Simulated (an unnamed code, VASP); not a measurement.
**Bi2Te2Se in two plane-wave programs**

One calculation is typed for both programs; each brings its own data sets and cutoff. How far apart do they land?

Main program and level: unnamed code; plane waves, with VASP 6.6.1 beside it; band structure at LDA and band structure at PBE.

### 1. Set-up

The structure is trigonal, space group R-3m (No. 166). Conventional cell: a = 4.307 Å, b = 4.307 Å, c = 29.995 Å, α = 90.00°, β = 90.00°, γ = 120.00°. Nearest to Bi lie 3 Te at 2.99 Å and 3 Se at 3.04 Å. Nearest to Te lie 3 Bi at 2.99 Å. Nearest to Se lie 6 Bi at 3.04 Å. Farther neighbours and most contacts between anions are not listed.

As a file:

```cif
data_structure
_symmetry_space_group_name_H-M 'R-3m:H'
_symmetry_Int_Tables_number 166
_cell_length_a 4.3067
_cell_length_b 4.3067
_cell_length_c 29.9954
_cell_angle_alpha 90.000
_cell_angle_beta 90.000
_cell_angle_gamma 120.000
_cell_volume 481.81
loop_
_atom_site_label
_atom_site_type_symbol
_atom_site_symmetry_multiplicity
_atom_site_Wyckoff_symbol
_atom_site_fract_x
_atom_site_fract_y
_atom_site_fract_z
_atom_site_occupancy
Bi1 Bi 6 c 0.33333 0.66667 0.05839 1
Te1 Te 6 c 0.66667 0.33333 0.11374 1
Se1 Se 3 a 0.00000 0.00000 0.00000 1
```

### 2. The unnamed code: band structure, LDA

The unnamed code runs on its default PAW (the set named soft_2) files.

Levels along a path test the potential and the projectors away from the mesh points.

File input.yaml:

```yaml
crystal:
  lattice:
    - [2.1533498687, 1.2432371263, 9.998467]
    - [-2.1533498687, 1.2432371263, 9.998467]
    - [0.0, -2.4864742527, 9.998467]
  atoms:
    - { symbol: Bi, position: [0.39172124, 0.39172124, 0.39172124] }
    - { symbol: Bi, position: [0.60827876, 0.60827876, 0.60827876] }
    - { symbol: Te, position: [0.78040487, 0.78040487, 0.78040487] }
    - { symbol: Te, position: [0.21959513, 0.21959513, 0.21959513] }
    - { symbol: Se, position: [0.0, 0.0, 0.0] }
hamiltonian:
  xc: lda
  pseudopotentials: { kind: paw }
kpoints:
  mp_grid: { grid: [6, 6, 6] }
  band_path:
    path:
      - [0.0, 0.0, 0.0]
      - [0.14286, 0.0, 0.0]
      - [0.28571, 0.0, 0.0]
      - [0.5, 0.0, 0.0]
      - [0.5, 0.02528, -0.02528]
      - [0.5, 0.10113, -0.10113]
      - [0.5, 0.15169, -0.15169]
      - [0.77688, 0.5, 0.22312]
      - [0.68459, 0.5, 0.31541]
      - [0.54615, 0.5, 0.45385]
      - [0.5, 0.5, 0.5]
      - [0.35714, 0.35714, 0.35714]
      - [0.14286, 0.14286, 0.14286]
      - [0.0, 0.0, 0.0]
      - [0.09671, 0.0, -0.09671]
      - [0.19342, 0.0, -0.19342]
      - [0.33849, 0.0, -0.33849]
      - [0.63844, 0.36156, 0.0]
      - [0.56922, 0.43078, 0.0]
      - [0.52307, 0.47693, 0.0]
      - [0.5, 0.5, 0.0]
      - [0.56922, 0.56922, 0.07585]
      - [0.61537, 0.61537, 0.12641]
      - [0.66151, 0.66151, 0.17697]
      - [0.61537, 0.61537, 0.26927]
      - [0.54615, 0.54615, 0.40771]
      - [0.5, 0.5, 0.5]
      - [0.59229, 0.09671, 0.09671]
      - [0.68459, 0.19342, 0.19342]
      - [0.82303, 0.33849, 0.33849]
    npoints: 1
scf:
  occupations: { method: gaussian, width: 0.03 }
  n_extra_bands: 8
output:
  forces: true
  stress: true
  eigenvalues: true
```

Command:

```bash
$ dft run input.yaml --threads 2 --pin off --max-ram 4608MiB --backend cpu --events-out ev --progress --plain --runs-dir out
```

Numbers of over 12 decimals in the logs are rounded to 6 here.

The program printed:

```text
basis.fft_grid_basis auto: the FFT boxes are laid along the combinations [[1, 0, -1], [0, 1, -1], [0, 0, 1]] of the cell's own vectors, 4.307, 4.307 and 10.303 Å long. The dense box has 30×30×72 points. Along the cell's own vectors, as sized, it would have 72×72×72, 5.76 times as many. Of the 12 symmetry operations that the crystal satisfies within crystal.symmetry.tolerance (time reversal apart; of a slab, those tha [...]
scf.n_extra_bands = 8 over 39 filled bands (N_el = 78.0): the run solves 47 bands
Engine: dft, aarch64-unknown-linux-gnu
Pseudopotentials: kind: paw
Pseudopotential: Bi, paw, valence charge 15, recommended cutoff 420 eV (normal), Bi.paw
Pseudopotential: Te, paw, valence charge 16, recommended cutoff 420 eV (normal), Te.paw
Pseudopotential: Se, paw, valence charge 16, recommended cutoff 420 eV (normal), Se.paw
Functional definition: SPW92
  exchange = slater_x
  correlation = pw_c
Crystal: 5 atoms, lattice volume = 160.603 Å³
Basis set: ecut = 420 eV, 3129 PW (Γ), FFT grids on a1−a3, a2−a3, a3
Bands: 47, of which v1, the nominal top of the filled ones, is band 39 counted from 1 (38 counted from 0)
Symmetry: 12 space group operations
Space group: R-3m (ITA 166), of the structure as read, at distance tolerance 5.4e-5 Å
k-points: 32 of 216
Non-local potential: Bi, projectors of the file, l = 0: 2, l = 1: 2, l = 2: 2, l = 3: 2
Non-local potential: Te, projectors of the file, l = 0: 2, l = 1: 2, l = 2: 2, l = 3: 2
Non-local potential: Se, projectors of the file, l = 0: 2, l = 1: 2, l = 2: 3, l = 3: 1
PAW form: soft (Blöchl's): semilocal exchange-correlation on the pseudo side does not see the compensation charge
PAW frozen core: Bi, regenerated for the run's functional, and the local potential with it (the file was generated under x = pbe(κ = 0.804, μ = 0.219515), c = pbe(β = 0.066725))
PAW frozen core: Te, regenerated for the run's functional, and the local potential with it (the file was generated under x = pbe(κ = 0.804, μ = 0.219515), c = pbe(β = 0.066725))
PAW frozen core: Se, regenerated for the run's functional, and the local potential with it (the file was generated under x = pbe(κ = 0.804, μ = 0.219515), c = pbe(β = 0.066725))
PAW one-centre angular grid: Bi, 590 points (default); XC on 64 Gauss nodes
PAW one-centre angular grid: Te, 590 points (default); XC on 64 Gauss nodes
PAW one-centre angular grid: Se, 590 points (default); XC on 64 Gauss nodes
Initial density: superposition of atomic densities (neutral atoms: chi_scale 0, normalization atom), corrected by the library's trained network
Initial wavefunctions: pseudopotential atomic-orbital guess
Functional: x = slater, c = lda
SCF iter   1: F=—  HF=-43210.701605 eV  |F-HF|=—  |Δ(HF+E_count)|=         —  Δρ=4.26e-3  dr2=3.71e-2  ethr=1.77e-3  ⟨swp⟩=8.8  Hψ=6692  notcnv=0  defer=8
preconditioner: auto → Kerker (q_TF=auto, 2.419 Å⁻¹)  [metal: Δε(μ)=0.016 eV  Ē_g=8.881 eV  σ=0.030 eV  W_gap=0.30  n_scr=42 (ndim 8)  ℏωp=15.5 eV  f_vac=0.037  D(μ)=0.32/eV (n_scr^D=0)]
SCF iter   2: F=—  HF=-43210.694792 eV  |F-HF|=—  |Δ(HF+E_count)|=   6.81e-3  Δρ=2.35e-3  dr2=1.22e-2  ethr=4.76e-5  ⟨swp⟩=2.1  Hψ=1967  notcnv=0  defer=50
preconditioner: auto → Resta (q_TF=auto, 2.419 Å⁻¹)  ε∞=4.0  [insulator: Δε(μ)=0.035 eV  Ē_g=8.884 eV  σ=0.030 eV  W_gap=0.59  n_scr=42 (ndim 8)  ℏωp=15.5 eV  f_vac=0.036  D(μ)=0.25/eV (n_scr^D=0)  ε∞_Penn≈4.0]
SCF iter   3: F=—  HF=-43210.692974 eV  |F-HF|=—  |Δ(HF+E_count)|=   1.82e-3  Δρ=4.01e-4  dr2=5.72e-4  ethr=1.57e-5  ⟨swp⟩=2.4  Hψ=2053  notcnv=0  defer=50
SCF iter   4: F=—  HF=-43210.692950 eV  |F-HF|=—  |Δ(HF+E_count)|=   2.34e-5  Δρ=2.12e-4  dr2=5.05e-4  ethr=7.34e-7  ⟨swp⟩=2.3  Hψ=2099  notcnv=0  defer=50
SCF iter   5: F=—  HF=-43210.692898 eV  |F-HF|=—  |Δ(HF+E_count)|=   5.29e-5  Δρ=4.07e-5  dr2=3.39e-6  ethr=6.47e-7  ⟨swp⟩=1.8  Hψ=1537  notcnv=0  defer=50
SCF iter   6: F=—  HF=-43210.692907 eV  |F-HF|=—  |Δ(HF+E_count)|=   9.50e-6  Δρ=1.93e-5  dr2=7.53e-7  ethr=4.35e-9  ⟨swp⟩=2.0  Hψ=2695  notcnv=0  defer=50
SCF iter   7: F=—  HF=-43210.692907 eV  |F-HF|=—  |Δ(HF+E_count)|=   3.64e-9  Δρ=6.65e-6  dr2=1.14e-7  ethr=9.65e-10  ⟨swp⟩=2.0  Hψ=2696  notcnv=0  defer=50
SCF iter   8: F=-43210.692907 eV  HF=-43210.692907 eV  |F-HF|=7.28e-11  |Δ(HF+E_count)|=   2.97e-8  Δρ=2.28e-6  dr2=1.50e-8  ethr=1.28e-10  ⟨swp⟩=10.7  Hψ=6247  notcnv=0
SCF 1 converged in 8 iterations: F = -43210.692907 eV  dr2 = 1.50e-8
  greatest PAW one-centre occupation: 1.000 electrons in one spin orbital (limit 2), on the Se atom at site 4 (counted from 0), in its partial waves of l = 2
NSCF: frozen V_eff on 30 k-points
SCF converged after 8 iterations
Free energy (F): -43210.692907 eV
Harris-Foulkes:  -43210.692907 eV  (|F-HF|=7.28e-11)
Internal energy: -43210.692845 eV  (E = F + TS)
E sigma→0 (E₀):  -43210.692876 eV
Entropy (-TS):   -0.000062 eV (-0.012 meV/atom)
Fermi energy:    8.653136 eV
--- Per-component energies (eV) ---
  E_band       = -1134.527637
  E_kinetic    = 1089.632984
  E_local      = -8758.604765  (includes V_loc(G=0)·N_el)
  E_nonlocal   = -68.219997
  E_hartree    = 4166.061713
  E_xc         = -654.829849
  E_vxc        = -600.488308  (∫ρ·V_xc dr)
  E_paw        = -31551.738084  (= ΣΔE_a)
  E_vpaw       = -1128.973967  (= ΣTr[D̂ρ^β])
  E_aug_tail   = -0.002082  (compensation charges beyond the density's cutoff)
  E_ewald      = -7436.557680
  E_core_change = 3.564915  (= ΣΔE_core)
  E_smearing   = -0.000062  (= −TS)
  E_closure    = -0.000000  (closes the sum)
  Σ components = -43210.692907   (vs F -43210.692907, Δ=0.00e0)
--- Forces (eV/Å), atoms counted from 1 ---
  atom   1  Bi     0.00000000     0.00000000    -0.27269229
  atom   2  Bi     0.00000000    -0.00000000     0.27269229
  atom   3  Te     0.00000000    -0.00000000     0.58609409
  atom   4  Te     0.00000000     0.00000000    -0.58609409
  atom   5  Se     0.00000000    -0.00000000     0.00000000
  max |Σ_I F_I| component: 4.63e-18 eV/Å
--- Stress (GPa, compression-positive) ---
        0.070691       0.000000      -0.000000
        0.000000       0.070691      -0.000000
       -0.000000      -0.000000       1.424158
  P = ⅓ Tr σ = 0.5218 GPa (5.218 kbar)
--- Band table (eV; the first three rows and the last of 32) ---
  k-point 0: bands = [... 35 lower, 7.2644, 7.7605, 7.7605, 8.6242, 8.6821, 9.7692, 9.7692, 10.6147, ... 4 higher]
  k-point 1: bands = [... 35 lower, 7.5297, 7.6498, 7.7567, 8.0861, 9.8346, 10.4598, 10.5011, 10.8628, ... 4 higher]
  k-point 2: bands = [... 35 lower, 6.3715, 7.5718, 7.7009, 8.1171, 9.6913, 10.6886, 11.1780, 11.5668, ... 4 higher]
  k-point 31: bands = [... 35 lower, 7.3588, 7.6189, 7.6189, 8.1074, 9.1824, 9.9978, 9.9978, 10.5425, ... 4 higher]
```

Wall time 12 s (2 threads of Arm Neoverse V1, shared host); peak memory 0.52 GiB.

### 3. VASP: band structure, LDA

The same cell, functional (in two slightly different forms), mesh and smearing now go to VASP, with its own data sets and cutoff.

Lines of VASP's logs that name or quote its potential files are left out.

File INCAR:

```
SYSTEM = Bi2Te2Se
PREC = Accurate
ENCUT = 350
EDIFF = 1E-06
NELM = 100
ISMEAR = 0
SIGMA = 0.03
LREAL = .FALSE.
ALGO = Normal
GGA = CA
NBANDS = 39
LORBIT = 11
LWAVE = .FALSE.
LCHARG = .FALSE.
KPAR = 4
```

File POSCAR:

```
Bi2Te2Se
1.0
    2.1533498687      1.2432371263      9.9984670000
   -2.1533498687      1.2432371263      9.9984670000
    0.0000000000     -2.4864742527      9.9984670000
Bi Te Se
2 2 1
Direct
    0.3917212400      0.3917212400      0.3917212400
    0.6082787600      0.6082787600      0.6082787600
    0.7804048700      0.7804048700      0.7804048700
    0.2195951300      0.2195951300      0.2195951300
    0.0000000000      0.0000000000      0.0000000000
```

File KPOINTS:

```
Automatic mesh
0
Gamma
6 6 6
0 0 0
```

File KPOINTS_OPT:

```
Line mode
8
Line-mode
Reciprocal
  0.00000000   0.00000000   0.00000000 GAMMA
  0.50000000   0.00000000   0.00000000 L

  0.50000000   0.00000000   0.00000000 L
  0.50000000   0.17697408  -0.17697408 B1

  0.82302592   0.50000000   0.17697408 B
  0.50000000   0.50000000   0.50000000 Z

  0.50000000   0.50000000   0.50000000 Z
  0.00000000   0.00000000   0.00000000 GAMMA

  0.00000000   0.00000000   0.00000000 GAMMA
  0.33848704   0.00000000  -0.33848704 X

  0.66151296   0.33848704   0.00000000 Q
  0.50000000   0.50000000   0.00000000 F

  0.50000000   0.50000000   0.00000000 F
  0.66151296   0.66151296   0.17697408 P1

  0.66151296   0.66151296   0.17697408 P1
  0.50000000   0.50000000   0.50000000 Z

  0.50000000   0.00000000   0.00000000 L
  0.82302592   0.33848704   0.33848704 P
```

PAW data sets: Bi_d, Te and Se (LDA family, release 64).

Command:

```bash
$ mpirun -np 4 vasp_std
```

The program printed:

```text
[banner, memory and clock lines left out]
running    4 mpi-ranks, on    1 nodes
 distrk:  each k-point on    1 cores,    4 groups
 distr:  one band on    1 cores,    1 groups

 POSCAR found type information on POSCAR BiTeSe
 POSCAR found :  3 types and       5 ions
 LDA part: xc-table for (Slater(with rela. corr.)+CA(PZ))
 , standard interpolation
 POSCAR, INCAR and KPOINTS ok, starting setup
 FFT: planning ... GRIDC
 FFT: planning ... GRID_SOFT
 FFT: planning ... GRID
 WAVECAR not read
 entering main loop
       N       E                     dE             d eps       ncg     rms          rms(c)
DAV:   1     0.383653688254E+03    0.38365E+03   -0.17470E+04  2512   0.925E+02
DAV:   2     0.186118978053E+02   -0.36504E+03   -0.34445E+03  2657   0.279E+02
DAV:   3    -0.210586296750E+02   -0.39671E+02   -0.38658E+02  3186   0.109E+02
DAV:   4    -0.225767202847E+02   -0.15181E+01   -0.15130E+01  2935   0.237E+01
DAV:   5    -0.226472238241E+02   -0.70504E-01   -0.70499E-01  3544   0.465E+00    0.697E+00
DAV:   6    -0.222011711118E+02    0.44605E+00   -0.43247E-01  3249   0.430E+00    0.493E+00
DAV:   7    -0.221966170246E+02    0.45541E-02   -0.27761E-01  3215   0.173E+00    0.138E+00
DAV:   8    -0.221893329684E+02    0.72841E-02   -0.24321E-02  2957   0.988E-01    0.425E-01
DAV:   9    -0.221894780115E+02   -0.14504E-03   -0.64738E-03  2862   0.290E-01    0.847E-02
DAV:  10    -0.221894533537E+02    0.24658E-04   -0.32395E-04  3485   0.949E-02    0.494E-02
DAV:  11    -0.221894581884E+02   -0.48347E-05   -0.65866E-05  2870   0.323E-02    0.230E-02
DAV:  12    -0.221894596661E+02   -0.14777E-05   -0.11529E-05  3175   0.195E-02    0.412E-03
DAV:  13    -0.221894598666E+02   -0.20046E-06   -0.58915E-07  1783   0.408E-03
   1 F= -.22189460E+02 E0= -.22189412E+02  d E =-.961597E-04
 Start KPOINTS_OPT (optional k-point list driver)
k-point batch [1-32\72]
       N       E                     dE             ncg
DAV:   1     0.199329982917E+04   -0.18312E+05     2512
DAV:   2    -0.969965240064E+04   -0.11693E+05     2643
DAV:   3    -0.110107460603E+05   -0.13111E+04     3031
DAV:   4    -0.110619376636E+05   -0.51192E+02     2972
DAV:   5    -0.110641188215E+05   -0.21812E+01     3493
DAV:   6    -0.110641569779E+05   -0.38156E-01     3370
DAV:   7    -0.110641577506E+05   -0.77271E-03     3565
DAV:   8    -0.110641577631E+05   -0.12440E-04     3139
DAV:   9    -0.110641577634E+05   -0.33121E-06     1880
[...]
k-point batch [65-72\72]
       N       E                     dE             ncg
DAV:   1     0.236072840358E+05   -0.85368E+04      624
DAV:   2     0.206652463218E+05   -0.29420E+04      656
DAV:   3     0.203505922115E+05   -0.31465E+03      767
DAV:   4     0.203390718461E+05   -0.11520E+02      744
DAV:   5     0.203385107992E+05   -0.56105E+00      922
DAV:   6     0.203385031383E+05   -0.76609E-02      824
DAV:   7     0.203385029483E+05   -0.19002E-03      938
DAV:   8     0.203385029455E+05   -0.28090E-05      689
DAV:   9     0.203385029453E+05   -0.13832E-06      482
```

From OUTCAR (step 3):

```text
ion  position               nearest neighbor table
   1  0.392  0.392  0.392-   3 2.99   3 2.99   3 2.99   5 3.04   5 3.04   5 3.04
   2  0.608  0.608  0.608-   4 2.99   4 2.99   4 2.99   5 3.04   5 3.04   5 3.04
   3  0.780  0.780  0.780-   1 2.99   1 2.99   1 2.99
   4  0.220  0.220  0.220-   2 2.99   2 2.99   2 2.99
   5  0.000  0.000  0.000-   2 3.04   1 3.04   2 3.04   2 3.04   1 3.04   1 3.04

  LATTYP: Found a trigonal (rhomboedric) cell.
 ALAT       =    10.3030042492
 COS(alpha) =     0.9126362165

 Subroutine GETGRP returns: Found 12 space group operations
 (whereof 12 operations were pure point group operations)

The static configuration has the point symmetry D_3d.

 Found     32 irreducible k-points:

   k-points           NKPTS =     32   k-points in BZ     NKDIM =     32   number of bands    NBANDS=     39

   dimension x,y,z NGX =    64 NGY =   64 NGZ =   64
   dimension x,y,z NGXF=   128 NGYF=  128 NGZF=  128

   ENCUT  =  350.0 eV  25.72 Ry    5.07 a.u.  15.72 15.72 15.72*2*pi/ulx,y,z

   NELECT =      48.0000    total number of electrons

 k-points in reciprocal lattice and weights: Automatic mesh
   0.00000000  0.00000000  0.00000000       0.005
   0.16666667  0.00000000 -0.00000000       0.028
   0.33333333 -0.00000000  0.00000000       0.028
   0.50000000  0.00000000 -0.00000000       0.014
   0.16666667  0.16666667 -0.00000000       0.028
   0.33333333  0.16666667 -0.00000000       0.056
   0.50000000  0.16666667 -0.00000000       0.056
  -0.33333333  0.16666667  0.00000000       0.056
  -0.16666667  0.16666667  0.00000000       0.028
[...]
-0.33333333  0.50000000  0.33333333       0.028
   0.50000000  0.50000000  0.50000000       0.005

 average (electrostatic) potential at core
       1-105.6068       2-105.6068       3 -89.3724       4 -89.3724       5 -58.5911

 E-fermi :   5.4250

 k-point     1 :       0.0000    0.0000    0.0000
  band No.  band energies     occupation
    ...
     20       4.0219      2.00000
     21       4.0219      2.00000
     22       4.5177      2.00000
     23       4.5177      2.00000
     24       5.4040      1.67703
     25       5.4459      0.32297
     26       6.5319      0.00000
     27       6.5319      0.00000
     28       7.3740      0.00000
     29       7.9723      0.00000
    ...

 k-point     2 :       0.1667    0.0000   -0.0000
  band No.  band energies     occupation
    ...
     20       3.7920      2.00000
     21       4.2994      2.00000
     22       4.4095      2.00000
     23       4.5376      2.00000
     24       4.8560      2.00000
     25       6.5958      0.00000
     26       7.2249      0.00000
     27       7.2661      0.00000
     28       7.6245      0.00000
     29       8.1272      0.00000
    ...

 k-point     3 :       0.3333   -0.0000    0.0000
  band No.  band energies     occupation
    ...
     20       3.1074      2.00000
     21       3.1422      2.00000
     22       4.3410      2.00000
     23       4.4599      2.00000
     24       4.8939      2.00000
     25       6.4519      0.00000
     26       7.4568      0.00000
     27       7.9476      0.00000
     28       8.3236      0.00000
     29       9.0339      0.00000
    ...

  Total        0.0034727      0.0034727      1.3505400      0.0000000     -0.0000000      0.0000000
  in kB        0.0346435      0.0346435     13.4730153      0.0000000     -0.0000000      0.0000000
  external PRESSURE =       4.5141008 kB  Pullay stress =       0.0000000 kB

  energy-cutoff  :      350.00
  volume of cell :      160.60
      direct lattice vectors                 reciprocal lattice vectors
     2.153349869  1.243237126  9.998467000     0.232196359  0.134058631  0.033338444
    -2.153349869  1.243237126  9.998467000    -0.232196359  0.134058631  0.033338444
     0.000000000 -2.486474253  9.998467000     0.000000000 -0.268117261  0.033338444

 POSITION                                       TOTAL-FORCE (eV/Angst)
 -----------------------------------------------------------------------------------
      0.00000     -0.00000     11.74984         0.000000      0.000000     -0.298374
      0.00000     -0.00000     18.24557         0.000000     -0.000000      0.298374
      0.00000     -0.00000     23.40856         0.000000     -0.000000      0.628907
      0.00000     -0.00000      6.58684         0.000000      0.000000     -0.628907
      0.00000      0.00000      0.00000         0.000000      0.000000      0.000000
 -----------------------------------------------------------------------------------
    total drift:                                0.000000      0.000000     -0.000000

  FREE ENERGIE OF THE ION-ELECTRON SYSTEM (eV)
  ---------------------------------------------------
  free  energy   TOTEN  =       -22.1894598666 eV

  energy  without entropy=      -22.1893637069  energy(sigma->0) =      -22.18941179

 total charge
# of ion       s       p       d       tot
------------------------------------------
    1        1.608   1.152   9.956  12.717
    2        1.608   1.152   9.956  12.717
    3        1.405   1.950   0.026   3.381
    4        1.405   1.950   0.026   3.381
    5        1.483   2.313   0.025   3.822
--------------------------------------------------
tot          7.510   8.518  19.988  36.017

[... 3 further parts left out ...]
```

The run ends at a pressure of 0.45 GPa, with forces up to 0.63 eV/Å.

[end of part 1 of 2]

[Lines on the potential files, build, host, timing and source positions are cut from VASP's logs without a mark.]

[Logs are printed without paths, hosts, clocks, repeated set-up lines and the standing remarks that a program may print on its own settings, such as how far it seeks lower states.]

[Hosts, paths, dates, database ids (printed as entryN), source tags and the programs' standing remarks are cut or masked in the printed files.]
